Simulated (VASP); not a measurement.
# Si32W (a cell with a defect) (W_i (tetrahedral)) in VASP: further runs

Runs on Si32W (a cell with a defect) (W_i (tetrahedral)). Level: PBE. Tasks: single point.

Program: VASP 6.6.1. These are calculated values, not measurements. Logs are shortened: lines on timing, memory, paths and dates and some standing lists are left out, and cuts for length are marked.

**1. The cell of the first run**

The cell holds a defect, 33 atoms: a = 9.474 Å, b = 9.474 Å, c = 9.474 Å, α = 109.47°, β = 109.47°, γ = 109.47°.

**2. Single point, PBE**

File INCAR:

```
SYSTEM = Si32W
PREC = Accurate
ENCUT = 400
EDIFF = 1E-6
ISMEAR = -1
SIGMA = 0.01
LREAL = Auto
LASPH = .True.
NELM = 120
ALGO = Normal
ISIF = 2
LWAVE = .False.
LCHARG = .False.
GGA = PE
NELECT = 140.0
NBANDS = 93
GGA_COMPAT = .False.
```

File KPOINTS:

```
Automatic mesh
0
Gamma
  1 1 1
  0.25 0.25 0.25
```

File POSCAR:

```
Si32W
1.0
   -5.4697269700      5.4697269700      5.4697269700
    5.4697269700     -5.4697269700      5.4697269700
    5.4697269700      5.4697269700     -5.4697269700
Si W
32 1
Direct
   -0.0023121673     -0.0001437661      0.2513137317
   -0.0037134001      0.2451705033     -0.0046167122
    0.0020924909      0.5033340820      0.7533543587
   -0.0001583914      0.7452224306      0.4992880226
    0.2519067635     -0.0000917695     -0.0031244782
    0.2543479742      0.2543567579      0.7538867388
    0.2505486739      0.4967965980      0.4977652275
    0.2440195792      0.7473928904      0.2428177064
    0.4857688453      0.0000411706      0.7613039794
    0.4968482783      0.2524075583      0.4953000265
    0.4986807413      0.4965069539      0.2500852246
    0.5001622909      0.7449292260     -0.0009201366
    0.7611777334      0.0000791232      0.4843696455
    0.7548845806      0.2547193575      0.2536086347
    0.7536877529      0.5029769828      0.0008380270
    0.7509151526      0.7544617245      0.7499885588
    0.0155154442     -0.0002291726      0.5072469518
   -0.0002172121      0.2483749538      0.2483724128
   -0.0009643190      0.4954202567     -0.0015722442
    0.0007523683      0.7513833930      0.7504424279
    0.2447952496     -0.0001399674      0.2440232646
    0.2493049471      0.2484301204     -0.0010004059
    0.2490316998      0.4998186739      0.7481933228
    0.2518371377      0.7478964698      0.5062826685
    0.5079796825     -0.0003083532      0.0157119454
    0.5037914065      0.2518847503      0.7584901036
    0.5033704624      0.5041324106      0.5029371071
    0.5066072365      0.7469940895      0.2507551495
    0.7425884972     -0.0002364458      0.7423295397
    0.7595837301      0.2528204051      0.5033185454
    0.7489984939      0.4998963751      0.2481151334
    0.7513426323      0.7513524668     -0.0001439284
    0.5051913039     -0.0001370454      0.5045733145
```

Potentials or basis: VASP PAW PBE potentials, release 64 (Si, W_sv).

Launch:

```console
$ cat potpaw_PBE.64/Si/POTCAR potpaw_PBE.64/W_sv/POTCAR > POTCAR
$ mpirun -np 1 vasp_std > vasp.out
```

OUTCAR:

```text
SYSTEM = Si32W
   PREC = Accurate
   ENCUT = 400
   EDIFF = 1E-6
   ISMEAR = -1
   LREAL = Auto
   LASPH = .True.
   NELM = 120
   ISIF = 2
   GGA = PE
   NELECT = 140.0

 ion  position               nearest neighbor table
   1  0.998  1.000  0.251-  32 2.36  18 2.36  21 2.36  17 2.37
   2  0.996  0.245  0.995-  19 2.35  22 2.38  18 2.38  29 2.38
   3  0.002  0.503  0.753-  30 2.35  19 2.36  20 2.36  23 2.37
   4  1.000  0.745  0.499-  17 2.34  24 2.36  20 2.36  31 2.36
   5  0.252  1.000  0.997-  22 2.36  20 2.36  21 2.36  25 2.37
   6  0.254  0.254  0.754-  17 2.34  26 2.36  22 2.36  23 2.36
   7  0.251  0.497  0.498-  24 2.35  27 2.36  18 2.36  23 2.37
   8  0.244  0.747  0.243-  19 2.34  21 2.39  33 2.45  28 2.46  24 2.47
   9  0.486  0.000  0.761-  26 2.34  24 2.35  25 2.35  33 2.50  29 2.50
  10  0.497  0.252  0.495-  27 2.34  21 2.39  33 2.45  30 2.46  26 2.47
  11  0.499  0.497  0.250-  28 2.35  27 2.36  22 2.36  31 2.37
  12  0.500  0.745  0.999-  25 2.34  32 2.36  28 2.36  23 2.36
  13  0.761  0.000  0.484-  30 2.35  17 2.35  28 2.35  33 2.49  29 2.51
  14  0.755  0.255  0.254-  25 2.34  18 2.36  30 2.36  31 2.36
  15  0.754  0.503  0.001-  26 2.35  19 2.36  32 2.36  31 2.37
  16  0.751  0.754  0.750-  27 2.35  20 2.38  29 2.38  32 2.38
  17  0.016  1.000  0.507-   4 2.34   6 2.34  13 2.35   1 2.37
  18  1.000  0.248  0.248-  14 2.36   1 2.36   7 2.36   2 2.38
  19  0.999  0.495  0.998-   8 2.34   2 2.35  15 2.36   3 2.36
  20  0.001  0.751  0.750-   5 2.36   4 2.36   3 2.36  16 2.38
  21  0.245  1.000  0.244-   5 2.36   1 2.36   8 2.39  10 2.39  33 2.85
  22  0.249  0.248  0.999-   5 2.36   6 2.36  11 2.36   2 2.38
  23  0.249  0.500  0.748-  12 2.36   6 2.36   3 2.37   7 2.37
  24  0.252  0.748  0.506-   9 2.35   7 2.35   4 2.36   8 2.47  33 2.77
  25  0.508  1.000  0.016-  12 2.34  14 2.34   9 2.35   5 2.37
  26  0.504  0.252  0.758-   9 2.34  15 2.35   6 2.36  10 2.47  33 2.78
  27  0.503  0.504  0.503-  10 2.34  16 2.35   7 2.36  11 2.36
  28  0.507  0.747  0.251-  11 2.35  13 2.35  12 2.36   8 2.46  33 2.78
  29  0.743  1.000  0.742-  16 2.38   2 2.38   9 2.50  13 2.51  33 2.60
  30  0.760  0.253  0.503-  13 2.35   3 2.35  14 2.36  10 2.46  33 2.78
  31  0.749  0.500  0.248-  14 2.36   4 2.36  11 2.37  15 2.37
  32  0.751  0.751  1.000-   1 2.36  12 2.36  15 2.36  16 2.38
  33  0.505  1.000  0.505-  10 2.45   8 2.45  13 2.49   9 2.50  29 2.60  24 2.77  26 2.78  28 2.78
                            30 2.78  21 2.85

  LATTYP: Found a body centered cubic cell.
 ALAT       =    10.9394539400

  Lattice vectors:

 A1 = (  -5.4697269700,   5.4697269700,   5.4697269700)
 A2 = (   5.4697269700,  -5.4697269700,   5.4697269700)
 A3 = (   5.4697269700,   5.4697269700,  -5.4697269700)

Analysis of symmetry for initial positions (statically):
=====================================================================
 Subroutine PRICEL returns:
 Original cell was already a primitive cell.

 Routine SETGRP: Setting up the symmetry group for a
 body centered cubic supercell.

 Subroutine GETGRP returns: Found  1 space group operations
 (whereof  1 operations were pure point group operations)
 out of a pool of 48 trial point group operations.

The static configuration has the point symmetry C_1 .

Analysis of symmetry for dynamics (positions and initial velocities):
=====================================================================
 Subroutine PRICEL returns:
 Original cell was already a primitive cell.

 Routine SETGRP: Setting up the symmetry group for a
 body centered cubic supercell.

 Subroutine GETGRP returns: Found  1 space group operations
 (whereof  1 operations were pure point group operations)
 out of a pool of 48 trial point group operations.

The dynamic configuration has the point symmetry C_1 .

 Subroutine INISYM returns: Found  1 space group operations
 (whereof  1 operations are pure point group operations),
 and found     1 'primitive' translations

----------------------------------------------------------------------------------------

                                     Primitive cell

  volume of cell :     654.5713

  direct lattice vectors                    reciprocal lattice vectors
    -5.469726970  5.469726970  5.469726970     0.000000000  0.091412241  0.091412241
     5.469726970 -5.469726970  5.469726970     0.091412241  0.000000000  0.091412241
     5.469726970  5.469726970 -5.469726970     0.091412241  0.091412241  0.000000000

  length of vectors
     9.473845016  9.473845016  9.473845016     0.129276431  0.129276431  0.129276431

  position of ions in fractional coordinates (direct lattice)
     0.997687833  0.999856234  0.251313732
     0.996286600  0.245170503  0.995383288
     0.002092491  0.503334082  0.753354359
     0.999841609  0.745222431  0.499288023
     0.251906764  0.999908230  0.996875522
     0.254347974  0.254356758  0.753886739
[... 25 lines left out ...]
     0.751342632  0.751352467  0.999856072
     0.505191304  0.999862955  0.504573314

  ion indices of the primitive-cell ions
   primitive index   ion index
                 1           1
                 2           2
                 3           3
                 4           4
                 5           5
                 6           6
[... 25 lines left out ...]
                32          32
                33          33

----------------------------------------------------------------------------------------

 KPOINTS: Automatic mesh

Automatic generation of k-mesh.
 Grid dimensions read from file:
 generate k-points for:    1    1    1

 Generating k-lattice:

  Cartesian coordinates                     Fractional coordinates (reciprocal lattice)
     0.000000000  0.091412241  0.091412241     1.000000000  0.000000000  0.000000000
     0.091412241  0.000000000  0.091412241     0.000000000  1.000000000  0.000000000
     0.091412241  0.091412241  0.000000000     0.000000000  0.000000000  1.000000000

  Length of vectors
     0.129276431  0.129276431  0.129276431

  Shift w.r.t. Gamma in fractional coordinates (k-lattice)
     0.250000000  0.250000000  0.250000000

 Subroutine IBZKPT returns following result:
 ===========================================

 Found      1 irreducible k-points:

 Following reciprocal coordinates:
            Coordinates               Weight
  0.250000  0.250000  0.250000      2.000000
   k-points           NKPTS =      1   k-points in BZ     NKDIM =      1   number of bands    NBANDS=     93
   number of dos      NEDOS =    301   number of ions     NIONS =     33
   total plane-waves  NPLWV = 262144
   dimension x,y,z NGX =    64 NGY =   64 NGZ =   64
   dimension x,y,z NGXF=   128 NGYF=  128 NGZF=  128
   ions per type =              32   1
   NGX,Y,Z   is equivalent  to a cutoff of  11.23, 11.23, 11.23 a.u.
   NGXF,Y,Z  is equivalent  to a cutoff of  22.46, 22.46, 22.46 a.u.
 SYSTEM =  Si32W
   PREC   = accura    normal or accurate (medium, high low for compatibility)
   ISTART =      0    job   : 0-new  1-cont  2-samecut
   ICHARG =      2    charge: 1-file 2-atom 10-const
   ISPIN  =      1    spin polarized calculation?
   LNONCOLLINEAR =      F non collinear calculations
   LSORBIT =      F    spin-orbit coupling
   LASPH  =      T    aspherical Exc in radial PAW
   ENCUT  =  400.0 eV  29.40 Ry    5.42 a.u.  15.45 15.45 15.45*2*pi/ulx,y,z
   NELM   =    120;   NELMIN=  2; NELMDL= -5     # of ELM steps
   EDIFF  = 0.1E-05   stopping-criterion for ELM
   LREAL  =      T    real-space projection
   EDIFFG = 0.1E-04   stopping-criterion for IOM
   NSW    =      0    number of steps for IOM
   IBRION =     -1    ionic relax: 0-MD 1-quasi-New 2-CG
   NFREE  =      0    steps in history (QN), initial steepest desc. (CG)
   ISIF   =      2    stress and relaxation
   ISYM   =      2    0-nonsym 1-usesym 2-fastsym
   POTIM  = 0.5000    time-step for ionic-motion
   TEBEG  =    0.0;   TEEND  =   0.0 temperature during run
   PSTRESS=    0.0 pullay stress
   NELECT =     140.0000    total number of electrons
   NUPDOWN=      -1.0000    fix difference up-down
   EMIN   =  10.00;   EMAX   =-10.00  energy-range for DOS
   EFERMI =   0.00;   METHOD = LEGACY
   ISMEAR =    -1;   SIGMA  =   0.01  broadening in eV -4-tet -1-fermi 0-gaus
   EFERMI_NEDOS =   21; number of points for ismear=-14 and -15
   IALGO  =     38    algorithm
   IMIX   =      4    mixing-type and parameters
     AMIX     =   0.40;   BMIX     =  1.00
     AMIX_MAG =   1.60;   BMIX_MAG =  1.00
  volume/ion in A,a.u.               =      19.84       133.86
  Fermi-wavevector in a.u.,A,eV,Ry     =   0.979036  1.850109 13.041333  0.958511
  Thomas-Fermi vector in A             =   2.109858
   LORBIT       =      0    0 simple, 1 ext, 2 COOP (PROOUT), +10 PAW based schemes
   GGA     = PE    functional components
   LHFCALC =     F    Hartree Fock is set to
   AEXX    =    0.0000 exact exchange contribution
   IVDW    =     0    specifies the selected vdW correction
   LEPSILON=     F    determine dielectric tensor
   LRPA    =     F    only Hartree local field effects (RPA)
 non-spin polarized calculation
  energy-cutoff  :      400.00
  volume of cell :      654.57
 maximum number of plane-waves:     11872
 NGX is ok and might be reduce to    64
   NGX = 31   NGY = 31   NGZ = 31

 number of electron     139.9999996 magnetization

 Free energy of the ion-electron system (eV)
  ---------------------------------------------------
  ext. energy  EPLUGINS =         0.00000000
  ---------------------------------------------------
  free energy    TOTEN  =      -193.22006516 eV

  energy without entropy =     -193.22005059  energy(sigma->0) =     -193.22005787

 E-fermi :   6.0884     XC(G=0):  -9.4640

 val. band max:        5.9847340152   @ k =   0.2500   0.2500   0.2500
 cond. band min:       6.1918897289   @ k =   0.2500   0.2500   0.2500
 fundamental gap:      0.2071557137
 Fermi energy:         6.0883833981

 k-point     1 :       0.2500    0.2500    0.2500
  band No.  band energies     occupation
      1     -67.7922      2.00000
      2     -32.1764      2.00000
      3     -32.1590      2.00000
      4     -31.9761      2.00000
      5      -5.5038      2.00000
      6      -5.1217      2.00000
[... 74 lines left out ...]
     81       7.6477      0.00000
     82       7.6997      0.00000
 [bands above 82 left out]

------------------------ aborting loop because EDIFF is reached ----------------------------------------

  FORCE on cell =-STRESS in cart. coord.  units (eV):
  Direction    XX          YY          ZZ          XY          YZ          ZX
  --------------------------------------------------------------------------------------
  -------------------------------------------------------------------------------------
  Total      -16.1295855    -14.7243033    -16.1381260     -0.0458207     -0.0433280      1.3309964
  in kB      -39.4799735    -36.0403003    -39.5008779     -0.1121542     -0.1060528      3.2578459
  external PRESSURE =     -38.3403839 kB  Pullay stress =       0.0000000 kB

 VOLUME and BASIS-vectors are now :
 -----------------------------------------------------------------------------
  energy-cutoff  :      400.00
  volume of cell :      654.57
      direct lattice vectors                 reciprocal lattice vectors
    -5.469726970  5.469726970  5.469726970     0.000000000  0.091412241  0.091412241
     5.469726970 -5.469726970  5.469726970     0.091412241  0.000000000  0.091412241
     5.469726970  5.469726970 -5.469726970     0.091412241  0.091412241  0.000000000

 POSITION                                       TOTAL-FORCE (eV/Angst)
 -----------------------------------------------------------------------------------
      1.38648      1.36276      9.55140        -0.003861      0.005314      0.006526
      1.33607      9.55287      1.34596        -0.000088     -0.002688     -0.005069
      6.86230      1.37899     -1.35610        -0.002401      0.008520     -0.001043
      1.33827      4.12367      6.81405        -0.000483     -0.008465      0.001160
      9.54400      1.36127      1.39445         0.001961      0.009311     -0.005848
      4.12360      4.12351     -1.34108        -0.000897     -0.011099      0.003471
[... 25 lines left out ...]
      5.46899      5.46889      2.75039        -0.000309      0.000146     -0.002974
      5.46560      0.05416      5.47236        -0.000667      0.007848      0.011957
 -----------------------------------------------------------------------------------
    total drift:                               -0.002451      0.005224      0.004494

  FREE ENERGIE OF THE ION-ELECTRON SYSTEM (eV)
  ---------------------------------------------------
  free  energy   TOTEN  =      -193.2200651566 eV

  energy  without entropy=     -193.2200505931  energy(sigma->0) =     -193.22005787
```

It took 1.7 min on 1 thread of Intel Xeon 6975P-C, shared host; peak memory 0.52 GiB.

What came out:

- Free energy: -193.2201 eV
- Largest force: 0.019 eV/Å

Forces on the atoms (eV/Å):
```
Si  -0.004  0.005  0.007
Si   0.000 -0.003 -0.005
Si  -0.002  0.009 -0.001
Si   0.000 -0.008  0.001
Si   0.002  0.009 -0.006
Si  -0.001 -0.011  0.003
Si   0.005  0.008 -0.004
Si  -0.009  0.002 -0.007
Si  -0.004  0.004 -0.016
Si   0.010  0.002 -0.012
Si  -0.005  0.007 -0.002
Si   0.002 -0.004  0.000
Si  -0.008  0.009 -0.013
Si  -0.005  0.001 -0.006
Si   0.002  0.008 -0.003
Si   0.004  0.001 -0.003
Si   0.000 -0.009  0.004
Si   0.002  0.002  0.004
Si  -0.002 -0.002 -0.001
Si  -0.002 -0.001  0.000
Si   0.005  0.003  0.003
Si   0.004  0.000  0.001
Si  -0.001  0.001  0.001
Si   0.000  0.001 -0.004
Si  -0.002 -0.017  0.007
Si  -0.005 -0.011  0.014
Si   0.004 -0.006  0.010
Si   0.000 -0.010  0.008
Si   0.002  0.012  0.009
Si   0.007 -0.010  0.000
Si   0.004  0.002  0.002
Si   0.000  0.000 -0.003
W   -0.001  0.008  0.012
```

Caveat: the k points lie up to 0.81 Å⁻¹ apart; the cell carries a net charge on a neutralising background, which shifts energy and pressure; the cell is charged against a uniform background, so pressure and absolute levels hang on convention; spin-orbit coupling is left out, which moves the levels of the heavy elements.

**3. Single point, PBE**

INCAR: that of step 2 with these lines changed.

```diff
@@ -14,4 +14,4 @@
 GGA = PE
+NBANDS = 93
 NELECT = 140.0
-NBANDS = 93
 GGA_COMPAT = .False.
```

KPOINTS is that of step 2.

POSCAR: that of step 2 with these lines changed.

```diff
@@ -2,5 +2,5 @@
 1.0
-   -5.4697269700      5.4697269700      5.4697269700
-    5.4697269700     -5.4697269700      5.4697269700
-    5.4697269700      5.4697269700     -5.4697269700
+   -5.4697269702      5.4697269702      5.4697269702
+    5.4697269702     -5.4697269702      5.4697269702
+    5.4697269702      5.4697269702     -5.4697269702
 Si W
```

Potentials or basis: VASP PAW PBE potentials, release 64 (Si, W_sv).

Launch:

```console
$ cat potpaw_PBE.64/Si/POTCAR potpaw_PBE.64/W_sv/POTCAR > POTCAR
$ mpirun -np 1 vasp_std > vasp.out
```

It took 1.9 min on 1 thread of Intel Xeon 6975P-C, shared host; peak memory 0.53 GiB.

Results (log left out):

| Quantity | Value |
| --- | --- |
| Free energy | -193.2201 eV |
| Largest force | 0.019 eV/Å |

Forces on the atoms (eV/Å):
```
Si  -0.004  0.005  0.007
Si   0.000 -0.003 -0.005
Si  -0.002  0.009 -0.001
Si   0.000 -0.008  0.001
Si   0.002  0.009 -0.006
Si  -0.001 -0.011  0.003
Si   0.005  0.008 -0.004
Si  -0.009  0.002 -0.007
Si  -0.004  0.004 -0.016
Si   0.010  0.002 -0.012
Si  -0.005  0.007 -0.002
Si   0.002 -0.004  0.000
Si  -0.008  0.009 -0.013
Si  -0.005  0.001 -0.006
Si   0.002  0.008 -0.003
Si   0.004  0.001 -0.003
Si   0.000 -0.009  0.004
Si   0.002  0.002  0.004
Si  -0.002 -0.002 -0.001
Si  -0.002 -0.001  0.000
Si   0.005  0.003  0.003
Si   0.004  0.000  0.001
Si  -0.001  0.001  0.001
Si   0.000  0.001 -0.004
Si  -0.002 -0.017  0.007
Si  -0.005 -0.011  0.014
Si   0.004 -0.006  0.010
Si   0.000 -0.010  0.008
Si   0.002  0.012  0.009
Si   0.007 -0.010  0.000
Si   0.004  0.002  0.002
Si   0.000  0.000 -0.003
W   -0.001  0.008  0.012
```

Levels at points of the mesh, in eV from the Fermi level:
```
           k point  band 66  band 67  band 68  band 69  band 70  band 71  band 72  band 73  band 74  band 75
(0.25, 0.25, 0.25)    -0.88    -0.86    -0.83    -0.15    -0.10     0.10     0.59     0.69     1.02     1.33
```

Caveat: the k points lie up to 0.81 Å⁻¹ apart; the cell carries a net charge on a neutralising background, which shifts energy and pressure; the cell is charged against a uniform background, so pressure and absolute levels hang on convention; spin-orbit coupling is left out, which moves the levels of the heavy elements.
